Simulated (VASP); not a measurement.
# MgB2: energy above the fitted minimum against volume, fitted and tested on a withheld row

System: MgB2, 1 Mg and 2 B in the cell, space group P6/mmm. From the study “MgB2 with PBEsol + D3(BJ): from relaxation to properties”.

Method: Birch-Murnaghan fit, PBEsol with D3(BJ); plane waves and PAW (VASP 6.6.1). The k-sampling is coarse for a metal, so the Fermi level, pressures and the shape of the cell carry errors. Modes at Γ alone can't show that the crystal is stable at other wave vectors. No search among competing phases was made, and a listed structure need not be the one stable at ambient conditions. All values are for a static lattice at zero temperature.

The table, with one value held back:

```csv
volume (Å³/atom),energy above the fitted minimum (eV/atom)
8.672,0.01876
8.8565,0.00806
9.041,0.00194
9.2255,0.00000
9.41,0.00185
9.5945,?
9.779,0.01559
```

Choose a law, fit it, and give the withheld energy above the fitted minimum (volume = 9.5945 Å³/atom).

**Law.** Energy against volume follows the Birch–Murnaghan form, which is a polynomial in the Eulerian strain: third order, a cubic in t = (V/9.2255)^(−2/3) − 1. In symbols, E = c0 + c1 t + c2 t² + c3 t³, with energy above the fitted minimum in eV/atom.

**Fit.** Least squares on 6 rows gives c0 = -4.1933e-7, c1 = -9.8060e-4, c2 = 10.6619 and c3 = -1.39392.

```csv
volume (Å³/atom),t,computed,fit,computed − fit
8.672,0.04211,0.01876,0.018761,-0.000001
8.8565,0.027587,0.00806,0.008057,0.000003
9.041,0.013559,0.00194,0.001943,-0.000003
9.2255,0,0.00000,0.000000,0.000000
9.41,-0.013114,0.00185,0.001849,0.000001
9.779,-0.038099,0.01559,0.015590,0.000000
```

The slope vanishes at t = 4.60e-5, so the minimum lies at V = 9.2255 × (1 + t)^(−3/2) = 9.225 Å³/atom. There B = V d²E/dV² = (4/9)(1 + t)² (d²E/dt²) / V = 165 GPa.

**Prediction.** At volume = 9.5945 Å³/atom, t = -0.025807, so the law predicts 0.007150 eV/atom. The computed value is 0.00715 eV/atom, within one unit of its last digit of the prediction. The row lies between fitted rows, so this is an interpolation. The miss is of the size of the rounding of the printed values.

Wall times in the study that this comes from, which may hold more runs than are used here (VASP, PBEsol+D3(BJ), MgB2, 3 atoms, cutoff 420 eV), all on 2 MPI ranks of Intel Xeon 6975P-C (Granite Rapids), shared host:

| run | k-mesh | runs | wall time |
| --- | --- | --- | --- |
| cell relaxation | 7×7×6 | 2 | 3 to 6.6 s each |
| SCF | 7×7×6 | 8 | 2.4 to 3 s each |
| SCF and bands | 7×7×6 | 1 | 8 s |
| SCF and DOS | 11×11×8 | 1 | 8 s |
| finite displacements | 15×15×11 | 1 | 83 s |

[Lines on the potential files, build, host, timing and source positions are cut from VASP's logs without a mark.]

[Logs are printed without paths, hosts, clocks, repeated set-up lines and the standing remarks that a program may print on its own settings, such as how far it seeks lower states.]

[Hosts, paths, dates, database ids (printed as entryN), source tags and the programs' standing remarks are cut or masked in the printed files.]

[A measured line is paired with the nearest computed mode of its activity, which favours agreement.]

[In band tables of VASP the shares of atoms and orbitals are scaled to a sum of 1 inside the atoms' spheres.]
